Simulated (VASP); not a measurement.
# Lattice of YPd3 across functionals and dispersion corrections

How close do the usual functionals, with and without dispersion, come to the cell of YPd3? The levels: PBEsol, LDA, PBE, r2SCAN and PBEsol + D3(BJ). The start is a cell from a database of measured crystal structures.

Method: PBEsol; plane waves and PAW (Y_sv, Pd), in the first sound run; inputs show where later runs differ, in VASP 6.6.1.

### Step 1. Set-up

Before any relaxation, the start is as follows. It takes space group Pm-3m (No. 221, cubic). Conventional cell: a = 4.073 Å, b = 4.073 Å, c = 4.073 Å, α = 90.00°, β = 90.00°, γ = 90.00°. Nearest to Y lie 12 Pd at 2.88 Å. Pd has 4 Y at 2.88 Å and 8 Pd at 2.88 Å nearest. Farther neighbours are not listed.

### Step 2. Relaxation with PBEsol

The start need not lie at this functional's minimum. ISIF = 3 frees volume, shape and positions, and EDIFFG sets the threshold on forces and stress at which the search stops. PBEsol restores the gradient expansion of exchange and is tuned for the cells of solids.

File INCAR:

```
SYSTEM = YPd3
PREC = Accurate
ENCUT = 520
EDIFF = 1E-06
NELM = 100
ISMEAR = -1
SIGMA = 0.05
LREAL = .FALSE.
ALGO = Normal
GGA = PS
NBANDS = 26
LASPH = .TRUE.
LORBIT = 11
LWAVE = .FALSE.
LCHARG = .FALSE.
KPAR = 2
IBRION = 2
NSW = 60
ISIF = 3
EDIFFG = -0.01
```

File POSCAR:

```
YPd3
1.0
    4.0730000000      0.0000000000      0.0000000000
    0.0000000000      4.0730000000      0.0000000000
    0.0000000000      0.0000000000      4.0730000000
Y Pd
1 3
Direct
    0.0000000000      0.0000000000      0.0000000000
    0.0000000000      0.5000000000      0.5000000000
    0.5000000000      0.0000000000      0.5000000000
    0.5000000000      0.5000000000      0.0000000000
```

File KPOINTS:

```
Automatic mesh
0
Gamma
6 6 6
0 0 0
```

PAW data sets: Y_sv and Pd (PBE family, release 64).

Command:

```bash
mpirun -np 2 vasp_std
```

Log:

```text
[banner, memory and clock lines left out]
running    2 mpi-ranks, on    1 nodes
 distrk:  each k-point on    1 cores,    2 groups
 distr:  one band on    1 cores,    1 groups

 POSCAR found type information on POSCAR Y Pd
 POSCAR found :  2 types and       4 ions
|                                                                             |
|               ----> ADVICE to this user running VASP <----                  |
|                                                                             |
|     You enforced a specific xc type in the INCAR file but a different       |
|     [... a line on the potential file left out ...]
|     I HOPE YOU KNOW WHAT YOU ARE DOING!                                     |
|                                                                             |

 LDA part: xc-table for (Slater+PW92), standard interpolation
 POSCAR, INCAR and KPOINTS ok, starting setup
 FFT: planning ... GRIDC
 FFT: planning ... GRID_SOFT
 FFT: planning ... GRID
 WAVECAR not read
 entering main loop
       N       E                     dE             d eps       ncg     rms          rms(c)
DAV:   1     0.254552901592E+03    0.25455E+03   -0.21350E+04  1040   0.156E+03
DAV:   2    -0.186959213241E+02   -0.27325E+03   -0.26439E+03  1128   0.356E+02
DAV:   3    -0.290236581599E+02   -0.10328E+02   -0.10139E+02  1376   0.608E+01
DAV:   4    -0.292746761251E+02   -0.25102E+00   -0.25025E+00  1312   0.827E+00
DAV:   5    -0.292815110438E+02   -0.68349E-02   -0.68327E-02  1278   0.111E+00    0.415E+01
DAV:   6    -0.284231443277E+02    0.85837E+00   -0.46432E+00  1050   0.148E+01    0.196E+01
DAV:   7    -0.283037814274E+02    0.11936E+00   -0.24161E+00  1212   0.951E+00    0.153E+01
DAV:   8    -0.281381905827E+02    0.16559E+00   -0.96428E-01  1232   0.660E+00    0.248E+00
DAV:   9    -0.281288592936E+02    0.93313E-02   -0.81186E-02  1100   0.192E+00    0.134E+00
DAV:  10    -0.281282337342E+02    0.62556E-03   -0.44218E-03  1268   0.434E-01    0.166E-01
DAV:  11    -0.281282921616E+02   -0.58427E-04   -0.76523E-04  1162   0.187E-01    0.216E-01
DAV:  12    -0.281282251733E+02    0.66988E-04   -0.22242E-04  1066   0.892E-02    0.254E-02
DAV:  13    -0.281282257251E+02   -0.55186E-06   -0.99096E-06  1166   0.193E-02
   1 F= -.28128226E+02 E0= -.28115469E+02  d E =-.281282E+02
 curvature:   0.00 expect dE= 0.000E+00 dE for cont linesearch  0.000E+00
 trial: gam= 0.00000 g(F)=  0.000E+00 g(S)=  0.195E-01 ort = 0.000E+00 (trialstep = 0.100E+01)
 search vector abs. value=  0.195E-01
 bond charge predicted
       N       E                     dE             d eps       ncg     rms          rms(c)
DAV:   1    -0.285400078786E+02   -0.41178E+00   -0.63483E+00  1048   0.196E+01    0.683E+00
DAV:   2    -0.282801870374E+02    0.25982E+00   -0.33546E+00  1222   0.123E+01    0.417E+00
DAV:   3    -0.281332435344E+02    0.14694E+00   -0.41365E-01  1170   0.450E+00    0.872E-01
DAV:   4    -0.281261907554E+02    0.70528E-02   -0.14549E-01  1292   0.165E+00    0.170E+00
DAV:   5    -0.281249587956E+02    0.12320E-02   -0.76848E-03  1244   0.448E-01    0.122E+00
DAV:   6    -0.281261904499E+02   -0.12317E-02   -0.16596E-03  1122   0.248E-01    0.576E-01
DAV:   7    -0.281265450536E+02   -0.35460E-03   -0.20254E-03  1346   0.266E-01    0.895E-02
DAV:   8    -0.281265260524E+02    0.19001E-04   -0.12475E-04  1444   0.628E-02    0.442E-02
DAV:   9    -0.281265263687E+02   -0.31629E-06   -0.40260E-05  1286   0.360E-02    0.598E-02
DAV:  10    -0.281265295237E+02   -0.31550E-05   -0.15908E-05  1050   0.295E-02    0.124E-02
DAV:  11    -0.281265294879E+02    0.35897E-07   -0.14553E-06   898   0.708E-03
   2 F= -.28126529E+02 E0= -.28113581E+02  d E =0.169624E-02
 trial-energy change:    0.001696  1 .order    0.002075   -0.019472    0.023622
 step:   0.4650(harm=  0.4518)  dis= 0.00000  next Energy=   -28.132791 (dE=-0.456E-02)
 bond charge predicted
       N       E                     dE             d eps       ncg     rms          rms(c)
DAV:   1    -0.282467506829E+02   -0.12022E+00   -0.17975E+00  1040   0.106E+01    0.340E+00
DAV:   2    -0.281659689971E+02    0.80782E-01   -0.81578E-01  1230   0.609E+00    0.195E+00
DAV:   3    -0.281347035862E+02    0.31265E-01   -0.10539E-01  1194   0.217E+00    0.480E-01
DAV:   4    -0.281323355611E+02    0.23680E-02   -0.38037E-02  1370   0.893E-01    0.593E-01
DAV:   5    -0.281322537571E+02    0.81804E-04   -0.13996E-03  1166   0.227E-01    0.446E-01
DAV:   6    -0.281327739097E+02   -0.52015E-03   -0.58489E-04  1140   0.151E-01    0.575E-02
DAV:   7    -0.281328158841E+02   -0.41974E-04   -0.17904E-04  1586   0.654E-02    0.374E-02
DAV:   8    -0.281328199173E+02   -0.40332E-05   -0.32891E-05  1476   0.278E-02    0.643E-02
DAV:   9    -0.281328179179E+02    0.19994E-05   -0.81057E-06  1028   0.192E-02    0.128E-02
DAV:  10    -0.281328176933E+02    0.22459E-06   -0.72796E-07   634   0.418E-03
   3 F= -.28132818E+02 E0= -.28119956E+02  d E =-.459197E-02
 curvature:  -0.23 expect dE=-0.751E-09 dE for cont linesearch -0.751E-09
 trial: gam= 0.00000 g(F)=  0.421E-64 g(S)=  0.333E-08 ort =-0.805E-05 (trialstep = 0.893E+00)
 search vector abs. value=  0.343E-08
 reached required accuracy - stopping structural energy minimisation
```

Run time: 24 s. Hardware: 2 MPI ranks of Intel Xeon 6975P-C (Granite Rapids), shared host; peak memory 0.38 GiB.

Lines that name or quote the potential files are left out of all logs, and their timing lines are given in words.

From OUTCAR (step 2):

```text
ion  position               nearest neighbor table
   1  0.000  0.000  0.000-   2 2.88   3 2.88   4 2.88   2 2.88   3 2.88   2 2.88   4 2.88   2 2.88
                             3 2.88   4 2.88   3 2.88   4 2.88
   2  0.000  0.500  0.500-   1 2.88   3 2.88   4 2.88   1 2.88   4 2.88   1 2.88   3 2.88   1 2.88
                             3 2.88   4 2.88   4 2.88   3 2.88
   3  0.500  0.000  0.500-   1 2.88   2 2.88   4 2.88   1 2.88   4 2.88   2 2.88   4 2.88   4 2.88
                             1 2.88   2 2.88   1 2.88   2 2.88
   4  0.500  0.500  0.000-   1 2.88   2 2.88   3 2.88   2 2.88   3 2.88   1 2.88   3 2.88   3 2.88
                             1 2.88   2 2.88   2 2.88   1 2.88

  LATTYP: Found a simple cubic cell.
 ALAT       =     4.0730000000

 Subroutine GETGRP returns: Found 48 space group operations
 (whereof 48 operations were pure point group operations)

The static configuration has the point symmetry O_h .

 Found     20 irreducible k-points:

   k-points           NKPTS =     20   k-points in BZ     NKDIM =     20   number of bands    NBANDS=     26

   dimension x,y,z NGX =    30 NGY =   30 NGZ =   30
   dimension x,y,z NGXF=    60 NGYF=   60 NGZF=   60

   ENCUT  =  520.0 eV  38.22 Ry    6.18 a.u.   7.57  7.57  7.57*2*pi/ulx,y,z

   NELECT =      41.0000    total number of electrons

 k-points in reciprocal lattice and weights: Automatic mesh
   0.00000000  0.00000000  0.00000000       0.005
   0.16666667  0.00000000  0.00000000       0.028
   0.33333333  0.00000000  0.00000000       0.028
   0.50000000  0.00000000  0.00000000       0.014
   0.16666667  0.16666667  0.00000000       0.056
   0.33333333  0.16666667  0.00000000       0.111
   0.50000000  0.16666667  0.00000000       0.056
   0.33333333  0.33333333  0.00000000       0.056
   0.50000000  0.33333333  0.00000000       0.056
[...]
0.50000000  0.50000000  0.33333333       0.028
   0.50000000  0.50000000  0.50000000       0.005

 average (electrostatic) potential at core
       1 -31.4676       2 -72.0899       3 -72.0899       4 -72.0899

 E-fermi :   7.8532

 k-point     1 :       0.0000    0.0000    0.0000
  band No.  band energies     occupation
    ...
     16       6.8831      2.00000
     17       7.4026      1.99976
     18       7.8609      0.92289
     19       7.8609      0.92289
     20       7.8609      0.92289
     21      11.4815      0.00000
     22      11.4815      0.00000
     23      11.4815      0.00000
     24      11.6331      0.00000
     25      11.6331      0.00000
    ...

 k-point     2 :       0.1667    0.0000    0.0000
  band No.  band energies     occupation
    ...
     16       6.8964      2.00000
     17       7.2230      1.99999
     18       7.3277      1.99995
     19       7.3277      1.99995
     20       7.8614      0.91774
     21       9.6874      0.00000
     22      11.2677      0.00000
     23      11.2677      0.00000
     24      11.4407      0.00000
     25      12.4263      0.00000
    ...

 k-point     3 :       0.3333    0.0000    0.0000
  band No.  band energies     occupation
    ...
     17       6.3748      2.00000
     18       6.6440      2.00000
     19       7.0052      2.00000
     20       7.5945      1.98874
     21       7.8624      0.90796
     22      10.5570      0.00000
     23      10.5570      0.00000
     24      11.0377      0.00000
     25      12.4448      0.00000
     26      13.7574      0.00000

  Total        0.0003032      0.0003032      0.0003032     -0.0000000      0.0000000     -0.0000000
  in kB        0.0072786      0.0072786      0.0072786     -0.0000000      0.0000000     -0.0000000
  external PRESSURE =       0.0072786 kB  Pullay stress =       0.0000000 kB

  energy-cutoff  :      520.00
  volume of cell :       66.74
      direct lattice vectors                 reciprocal lattice vectors
     4.056244237  0.000000000 -0.000000000     0.246533478  0.000000000 -0.000000000
    -0.000000000  4.056244237 -0.000000000    -0.000000000  0.246533478 -0.000000000
     0.000000000  0.000000000  4.056244237     0.000000000  0.000000000  0.246533478

 POSITION                                       TOTAL-FORCE (eV/Angst)
 -----------------------------------------------------------------------------------
      0.00000      0.00000      0.00000         0.000000     -0.000000      0.000000
     -0.00000      2.02812      2.02812        -0.000000      0.000000      0.000000
      2.02812      0.00000      2.02812         0.000000      0.000000      0.000000
      2.02812      2.02812     -0.00000         0.000000     -0.000000      0.000000
 -----------------------------------------------------------------------------------
    total drift:                                0.000000      0.000000     -0.000000

  FREE ENERGIE OF THE ION-ELECTRON SYSTEM (eV)
  ---------------------------------------------------
  free  energy   TOTEN  =       -28.1328176933 eV

  energy  without entropy=      -28.1070941663  energy(sigma->0) =      -28.11995593

 reached required accuracy - stopping structural energy minimisation

 total charge
# of ion       s       p       d       f       tot
--------------------------------------------------
    1        2.279   6.456   1.127   0.090   9.952
    2        0.511   0.411   8.574   0.000   9.496
    3        0.511   0.411   8.574   0.000   9.496
    4        0.511   0.411   8.574   0.000   9.496
--------------------------------------------------
tot          3.813   7.689  26.848   0.090  38.440

[... 3 further parts left out ...]
```

This run has no spin polarisation. Its electron count is odd, so without a moment it is a metal by construction. The k-mesh is coarse for a metal. The PAW data sets were made with PBE, which is usual practice but a small mismatch for other functionals. The run keeps the 48 symmetry operations of its start, so it cannot find a distortion of lower symmetry.

Relaxation path:

```
step  energy less that of the first step (eV)  largest force (eV/Å)  pressure (GPa)  volume (Å³)
   1                                   0.0000                0.0000           -1.74        67.57
   2                                   0.0017                0.0000            2.17        65.79
   3                                  -0.0046                0.0000            0.00        66.74
```

```csv
"conventional cell, symmetrised",before,after,change
a (Å),4.073,4.056,-0.4 %
b (Å),4.073,4.056,-0.4 %
c (Å),4.073,4.056,-0.4 %
volume (Å³/atom),16.89,16.68,-1.2 %
```

The relaxed structure:

```xyz
4
Lattice="4.0562 0.0000 0.0000 0.0000 4.0562 0.0000 0.0000 0.0000 4.0562" Properties=species:S:1:pos:R:3 pbc="T T T"
Y     0.0000    0.0000    0.0000
Pd    0.0000    2.0281    2.0281
Pd    2.0281    0.0000    2.0281
Pd    2.0281    2.0281    0.0000
```

This step gave:

| Item | Value |
| --- | --- |
| electrons | 41 |
| bands | 26 |
| irreducible k-points | 20 |
| symmetry operations | 48 |
| free energy (TOTEN) | -28.13 eV |
| energy at zero smearing | -28.12 eV |
| Fermi energy | 7.853 eV |
| pressure | 7.28e-4 GPa |
| metallic | yes |
| SCF cycles over all ionic steps | 34 |

It ends with forces that vanish by symmetry and a pressure of 0.00 GPa. The volume lies -1.2 % from that of the database's start, which holds the thermal and zero-point expansion of its experiment. The conventional cell has a = 4.056 Å.

(Part 1 of 3 ends here.)

[Lines on the potential files, build, host, timing and source positions are cut from VASP's logs without a mark.]

[Logs are printed without paths, hosts, clocks, repeated set-up lines and the standing remarks that a program may print on its own settings, such as how far it seeks lower states.]

[Hosts, paths, dates, database ids (printed as entryN), source tags and the programs' standing remarks are cut or masked in the printed files.]

[A measured line is paired with the nearest computed mode of its activity, which favours agreement.]

[In band tables of VASP the shares of atoms and orbitals are scaled to a sum of 1 inside the atoms' spheres.]
